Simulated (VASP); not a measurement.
# A VASP study of InBi (optB86b-vdW): structure first, properties next, part 2 of 2

How well does optB86b-vdW reproduce what experiment finds for InBi? The cell is relaxed first, and properties follow on it. The start is a cell from a database of measured crystal structures.

VASP 6.6.1, plane waves and PAW; the level of theory is named at each step.

Still holding for the runs below: The k-mesh is coarse for a metal.

So far. Step 6 (Total and projected DOS (optB86b-vdW)): The finer mesh and the other smearing move the Fermi level by +0.25 eV from the 5×5×5 run, one measure of the sampling error in the zero of the bands above. Of the states within 0.3 eV of the Fermi level, the largest shares in the PAW spheres are Bi p 29 %, In p 12 % and In s 7 %. The rest lies in smaller channels or between the spheres.

### Step 8. Volume scan with optB86b-vdW

This step: optB86b-vdW; plane waves and PAW (In_d, Bi_d) (VASP 6.6.1).

An equation of state needs energies on both sides of the minimum, all on one mesh and cutoff.

Input file INCAR:

```
SYSTEM = InBi
PREC = Accurate
ENCUT = 400
EDIFF = 1E-06
NELM = 100
ISMEAR = 1
SIGMA = 0.2
LREAL = .FALSE.
ALGO = Normal
GGA = MK
AGGAC = 0
LUSE_VDW = .TRUE.
PARAM1 = 0.1234
PARAM2 = 1
LASPH = .TRUE.
NBANDS = 34
LORBIT = 11
LWAVE = .FALSE.
LCHARG = .FALSE.
KPAR = 4
ISIF = 2
```

Input file POSCAR:

```
InBi
1.0
    4.8622848667      0.0000000000      0.0000000000
    0.0000000000      4.8622848667      0.0000000000
    0.0000000000      0.0000000000      4.7465458079
In Bi
2 2
Direct
    0.0000000000      0.0000000000      0.0000000000
    0.5000000000      0.5000000000      0.0000000000
    0.0000000000      0.5000000000      0.4036044969
    0.5000000000      0.0000000000      0.5963955031
```

Input file KPOINTS:

```
Automatic mesh
0
Gamma
5 5 5
0 0 0
```

PAW data sets: In_d and Bi_d (PBE family, release 64).

Command:

```sh
> mpirun -np 4 vasp_std
```

The job ended after 40 s (4 MPI ranks of Intel Xeon Platinum 8259CL at 2.50GHz (Skylake/Cascade Lake), shared host; peak memory 1.6 GiB; 2.6 min of CPU time).

The scan keeps the cell's shape and the fractional positions fixed.

This step gave:

* SCF cycles: 11
* bands: 34
* free energy (TOTEN): -0.3181 eV
* energy at zero smearing: -0.3187 eV
* Fermi energy: 7.513 eV
* pressure: 3.377 GPa

Force by atom:

```csv
atom,x (eV/Å),y (eV/Å),z (eV/Å),size
In1,0.000,0.000,0.000,0.000
In2,0.000,0.000,0.000,0.000
Bi3,0.000,0.000,0.165,0.165
Bi4,0.000,0.000,-0.165,0.165
```

The pressure here is 3.38 GPa.

### Step 9. Volume scan with optB86b-vdW (run 2)

INCAR is that of step 8.

Input file POSCAR:

```
InBi
1.0
    4.8965274376      0.0000000000      0.0000000000
    0.0000000000      4.8965274376      0.0000000000
    0.0000000000      0.0000000000      4.7799732882
In Bi
2 2
Direct
    0.0000000000      0.0000000000      0.0000000000
    0.5000000000      0.5000000000      0.0000000000
    0.0000000000      0.5000000000      0.4036044969
    0.5000000000      0.0000000000      0.5963955031
```

KPOINTS is that of step 8.

Command:

```sh
> mpirun -np 4 vasp_std
```

Elapsed: 41 s, on 4 MPI ranks; peak memory 1.6 GiB.

Numbers from this step:

```yaml
free_energy_toten: -0.3604 eV
energy_at_zero_smearing: -0.3611 eV
fermi_energy: 7.247 eV
pressure: 2.101 GPa
```

Force by atom:

| atom | x (eV/Å) | y (eV/Å) | z (eV/Å) | size |
| --- | --- | --- | --- | --- |
| In1 | 0.000 | 0.000 | 0.000 | 0.000 |
| In2 | 0.000 | 0.000 | 0.000 | 0.000 |
| Bi3 | 0.000 | 0.000 | 0.104 | 0.104 |
| Bi4 | 0.000 | 0.000 | -0.104 | 0.104 |

The pressure falls from 3.38 to 2.10 GPa.

The run ends at a pressure of 2.10 GPa, with forces up to 0.10 eV/Å.

### Step 10. Volume scan with optB86b-vdW (run 3)

INCAR is that of step 9.

Input file POSCAR:

```
InBi
1.0
    4.9302976595      0.0000000000      0.0000000000
    0.0000000000      4.9302976595      0.0000000000
    0.0000000000      0.0000000000      4.8129396629
In Bi
2 2
Direct
    0.0000000000      0.0000000000      0.0000000000
    0.5000000000      0.5000000000      0.0000000000
    0.0000000000      0.5000000000      0.4036044969
    0.5000000000      0.0000000000      0.5963955031
```

KPOINTS is that of step 9.

Command:

```sh
> mpirun -np 4 vasp_std
```

Wall time 40 s (4 MPI ranks); peak memory 1.6 GiB.

The pressure falls from 2.10 to 0.97 GPa.

The run ends at a pressure of 0.97 GPa, with forces up to 0.047 eV/Å.

### Step 11. Volume scan with optB86b-vdW (run 4)

INCAR is that of step 10.

Input file POSCAR:

```
InBi
1.0
    4.9636114921      0.0000000000      0.0000000000
    0.0000000000      4.9636114921      0.0000000000
    0.0000000000      0.0000000000      4.8454605120
In Bi
2 2
Direct
    0.0000000000      0.0000000000      0.0000000000
    0.5000000000      0.5000000000      0.0000000000
    0.0000000000      0.5000000000      0.4036044969
    0.5000000000      0.0000000000      0.5963955031
```

KPOINTS is that of step 10.

Command:

```sh
> mpirun -np 4 vasp_std
```

Wall time 42 s (4 MPI ranks); peak memory 1.6 GiB; 2.8 min of CPU time.

The pressure falls from 0.97 to -0.04 GPa.

The run ends at a pressure of -0.04 GPa, with forces up to 0.0054 eV/Å.

### Step 12. Volume scan with optB86b-vdW (run 5)

INCAR is that of step 11.

Input file POSCAR:

```
InBi
1.0
    4.9964840494      0.0000000000      0.0000000000
    0.0000000000      4.9964840494      0.0000000000
    0.0000000000      0.0000000000      4.8775505897
In Bi
2 2
Direct
    0.0000000000      0.0000000000      0.0000000000
    0.5000000000      0.5000000000      0.0000000000
    0.0000000000      0.5000000000      0.4036044969
    0.5000000000      0.0000000000      0.5963955031
```

KPOINTS is that of step 11.

Command:

```sh
> mpirun -np 4 vasp_std
```

Elapsed: 50 s, on 4 MPI ranks; peak memory 1.8 GiB.

The pressure falls from -0.04 to -0.93 GPa.

The run ends at a pressure of -0.93 GPa, with forces up to 0.053 eV/Å.

### Step 13. Volume scan with optB86b-vdW (run 6)

INCAR is that of step 12.

Input file POSCAR:

```
InBi
1.0
    5.0289296601      0.0000000000      0.0000000000
    0.0000000000      5.0289296601      0.0000000000
    0.0000000000      0.0000000000      4.9092238836
In Bi
2 2
Direct
    0.0000000000      0.0000000000      0.0000000000
    0.5000000000      0.5000000000      0.0000000000
    0.0000000000      0.5000000000      0.4036044969
    0.5000000000      0.0000000000      0.5963955031
```

KPOINTS is that of step 12.

Command:

```sh
> mpirun -np 4 vasp_std
```

Elapsed: 47 s, on 4 MPI ranks; peak memory 1.8 GiB.

The pressure falls from -0.93 to -1.72 GPa.

The run ends at a pressure of -1.72 GPa, with forces up to 0.098 eV/Å.

### Step 14. Volume scan with optB86b-vdW (run 7)

A prediction first. A parabola through the 6 pressures of evenly scaled cells so far, P = -0.04 -47.5 t +124 t² GPa with t = ln(V/V₁) and V₁ the volume at scale 1, gives -2.39 GPa at t = +0.0583.

INCAR is that of step 13.

Input file POSCAR:

```
InBi
1.0
    5.0609619229      0.0000000000      0.0000000000
    0.0000000000      5.0609619229      0.0000000000
    0.0000000000      0.0000000000      4.9404936686
In Bi
2 2
Direct
    0.0000000000      0.0000000000      0.0000000000
    0.5000000000      0.5000000000      0.0000000000
    0.0000000000      0.5000000000      0.4036044969
    0.5000000000      0.0000000000      0.5963955031
```

KPOINTS is that of step 13.

Command:

```sh
> mpirun -np 4 vasp_std
```

Run time: 47 s. Hardware: 4 MPI ranks; peak memory 1.8 GiB; 3.1 min of CPU time.

The pressure falls from -1.72 to -2.42 GPa. The parabola predicted -2.39 GPa, +0.03 GPa off.

### Step 15. Side by side

Times are for 4 MPI ranks of Intel Xeon Platinum 8259CL at 2.50GHz (Skylake/Cascade Lake), shared host. The runs compared:

| no. | volume scale | energy above the lowest point (meV/atom) | pressure (GPa) | time | memory (GiB) |
| --- | --- | --- | --- | --- | --- |
| 1 | 0.94 | 18.85 | 3.377 | 40 s | 1.6 |
| 2 | 0.96 | 8.23 | 2.101 | 41 s | 1.6 |
| 3 | 0.98 | 2.14 | 0.9654 | 40 s | 1.6 |
| 4 | 1 | 0 | -0.04307 | 42 s | 1.6 |
| 5 | 1.02 | 1.42 | -0.9284 | 50 s | 1.8 |
| 6 | 1.04 | 5.99 | -1.721 | 47 s | 1.8 |
| 7 | 1.06 | 13.34 | -2.423 | 47 s | 1.8 |

### Step 16. Fit for optB86b-vdW

This step: Birch-Murnaghan fit, optB86b-vdW; plane waves and PAW (VASP 6.6.1).

Derived from the runs above.

Numbers from this step:

```
pressure derivative of the bulk modulus : 4.970
r.m.s. error of the fit                 : 4.90e-6 eV/atom
minimum inside the sampled range        : yes
bulk modulus                            : 47.09 GPa
equilibrium volume of the fit           : 29.89 Å³/atom
```

Energy above the fitted minimum against volume:

```csv
volume (Å³/atom),energy above the fitted minimum (eV/atom)
28.05,0.0189
28.65,0.00824
29.25,0.00214
29.84,7.0e-6
30.44,0.00143
31.04,0.00599
31.64,0.0133
```

The fitted volume lies +0.16 % from the relaxed one. At a finite cutoff and mesh the minimum of the energy and the zero of the stress don't quite coincide, and the relaxation stops at a threshold. The atoms bear forces along the scan, since they were held; freeing them would lower the modulus.

### Step 17. Optical spectrum (optB86b-vdW)

This step: optB86b-vdW; plane waves and PAW (In_d, Bi_d) (VASP 6.6.1).

LOPTICS sums transitions from filled to empty bands. The mesh is finer than in the run before. NBANDS is raised for it.

Changes to INCAR since step 14:

```diff
@@ -15,3 +15,3 @@
 LASPH = .TRUE.
-NBANDS = 34
+NBANDS = 60
 LORBIT = 11
@@ -20,2 +20,4 @@
 KPAR = 4
-ISIF = 2
+LOPTICS = .TRUE.
+NEDOS = 1500
+CSHIFT = 0.1
```

Input file POSCAR:

```
InBi
1.0
    4.9636114921      0.0000000000      0.0000000000
    0.0000000000      4.9636114921      0.0000000000
    0.0000000000      0.0000000000      4.8454605120
In Bi
2 2
Direct
    0.0000000000      0.0000000000      0.0000000000
    0.5000000000      0.5000000000      0.0000000000
    0.0000000000      0.5000000000      0.4036044969
    0.5000000000      0.0000000000      0.5963955031
```

Input file KPOINTS:

```
Automatic mesh
0
Gamma
7 7 7
0 0 0
```

Command:

```sh
> mpirun -np 4 vasp_std
```

It took 58 s on 4 MPI ranks; peak memory 2.2 GiB; 3.8 min of CPU time.

The imaginary part turns negative at the lowest energies, an artefact of Methfessel-Paxton occupations outside 0 and 1. These are independent-particle spectra without excitons or local fields, and fine structure depends on the mesh and on CSHIFT. The intraband (Drude) part is not in this spectrum.

Numbers from this step:

| Quantity | Value |
| --- | --- |
| bands | 60 |
| irreducible k-points | 40 |
| free energy (TOTEN) | -0.3037 eV |
| energy at zero smearing | -0.3044 eV |
| Fermi energy | 7.018 eV |
| pressure | 0.008824 GPa |

The imaginary dielectric function has structure finer than the step of the table below, so its rows give means over 1 eV, whole bins alone (the curve runs from 0 to 25.0 eV). Peaks (eV: height): xx 1.1: 96.8; zz 1.0: 71.9.

Imaginary dielectric function against photon energy; means over each step:

```csv
photon energy (eV),xx,zz
1,64.2,48.9
2,22.4,24.2
3,13.2,20.8
4,8.37,9.67
5,2.89,3.64
6,1.65,1.68
7,1.16,1.16
8,0.641,0.735
9,0.550,0.554
10,0.432,0.480
11,0.430,0.514
12,0.604,0.570
13,0.448,0.416
14,0.356,0.334
15,0.353,0.383
16,0.328,0.363
17,0.372,0.383
18,0.373,0.353
19,0.305,0.306
20,0.237,0.272
21,0.178,0.247
22,0.125,0.130
23,0.295,0.306
24,0.320,0.311
```

Real dielectric function against photon energy:

```csv
photon energy (eV),xx,zz
0.0,70.7,33.8
0.5,72.0,63.8
1.0,47.9,40.6
1.5,-27.3,-6.08
2.0,-7.77,-2.50
2.5,-7.72,-0.253
3.0,-5.71,-3.42
3.5,-7.38,-10.5
4.0,-8.37,-11.0
4.5,-7.54,-7.83
5.0,-5.22,-6.92
5.5,-4.07,-4.99
6.0,-3.23,-4.10
6.5,-2.35,-2.85
7.0,-2.28,-2.35
7.5,-1.69,-1.96
8.0,-1.35,-1.53
8.5,-0.876,-1.18
9.0,-0.670,-0.821
9.5,-0.481,-0.657
10.0,-0.326,-0.380
10.5,-0.0976,-0.247
11.0,0.116,0.0119
11.5,0.217,-0.0251
12.0,0.166,-0.0487
12.5,0.0583,0.0101
13.0,0.211,0.0886
13.5,0.228,0.174
14.0,0.286,0.277
14.5,0.400,0.392
15.0,0.430,0.409
15.5,0.446,0.401
16.0,0.542,0.476
16.5,0.560,0.507
17.0,0.609,0.518
17.5,0.586,0.522
18.0,0.520,0.484
18.5,0.566,0.546
19.0,0.547,0.565
19.5,0.568,0.550
20.0,0.586,0.609
20.5,0.627,0.633
21.0,0.616,0.544
21.5,0.694,0.609
22.0,0.778,0.718
22.5,0.894,0.850
23.0,0.917,0.873
23.5,0.790,0.711
24.0,0.807,0.748
24.5,0.769,0.708
```

Force by atom:

| atom | x (eV/Å) | y (eV/Å) | z (eV/Å) | size |
| --- | --- | --- | --- | --- |
| In1 | 0.0000 | 0.0000 | 0.0000 | 0.0000 |
| In2 | 0.0000 | 0.0000 | 0.0000 | 0.0000 |
| Bi3 | 0.0000 | 0.0000 | -0.0517 | 0.0517 |
| Bi4 | 0.0000 | 0.0000 | 0.0517 | 0.0517 |

### Step 18. What came out

```json
{
  "relaxed volume": "29.84 Å³/atom",
  "relaxed conventional cell a, b, c": "4.964, 4.964, 4.845 Å",
  "space group after relaxing, within 0.02 Å": "P4/nmm (No. 129)",
  "band gap": "none, a metal",
  "DOS at the Fermi level": "0.786 states/eV/cell",
  "band gap (optB86b-vdW + SOC)": "none, a metal",
  "bulk modulus from the fit": "47.1 GPa",
  "volume from the fit": "29.9 Å³/atom"
}
```

With optB86b-vdW, InBi relaxes to 29.84 Å³/atom in space group P4/nmm (held by the symmetry of the run), comes out as a metal and has a bulk modulus of 47.1 GPa at fixed shape and positions, an upper bound. Against the listed cell the volume lies -0.1 % (a -0.8 %, c +1.6 %). Band structure (optB86b-vdW): Of the bands kept, 3 cross the Fermi level on this path. Bands along the symmetry lines (optB86b-vdW + SOC): Of the bands kept, 4 cross the Fermi level on this path (spinor bands, one electron each). The k-sampling is coarse for a metal, so the Fermi level, pressures and the shape of the cell carry errors. No search among competing phases was made, and a listed structure need not be the one stable at ambient conditions. All values are for a static lattice at zero temperature.

Calculation against experiment:

| quantity | measured | optB86b-vdW |
| --- | --- | --- |
| lattice constant c (Å) | 4.776 | 4.845 (+1.5 %) |

Measured values from arxiv:1811.09383 (2018).

**Verdict.** The lattice constant c is off by +1.5 %: fair agreement. The grades are ours: good and fair within 0.8 and 2 % for the lattice constant c. For lattice constants the calculation has a static lattice, without zero-point motion or thermal expansion. As a rule both would widen the computed cell, so the excess over experiment is if anything larger than shown.

[Lines on the potential files, build, host, timing and source positions are cut from VASP's logs without a mark.]

[Logs are printed without paths, hosts, clocks, repeated set-up lines and the standing remarks that a program may print on its own settings, such as how far it seeks lower states.]

[Hosts, paths, dates, database ids (printed as entryN), source tags and the programs' standing remarks are cut or masked in the printed files.]

[A measured line is paired with the nearest computed mode of its activity, which favours agreement.]

[In band tables of VASP the shares of atoms and orbitals are scaled to a sum of 1 inside the atoms' spheres.]
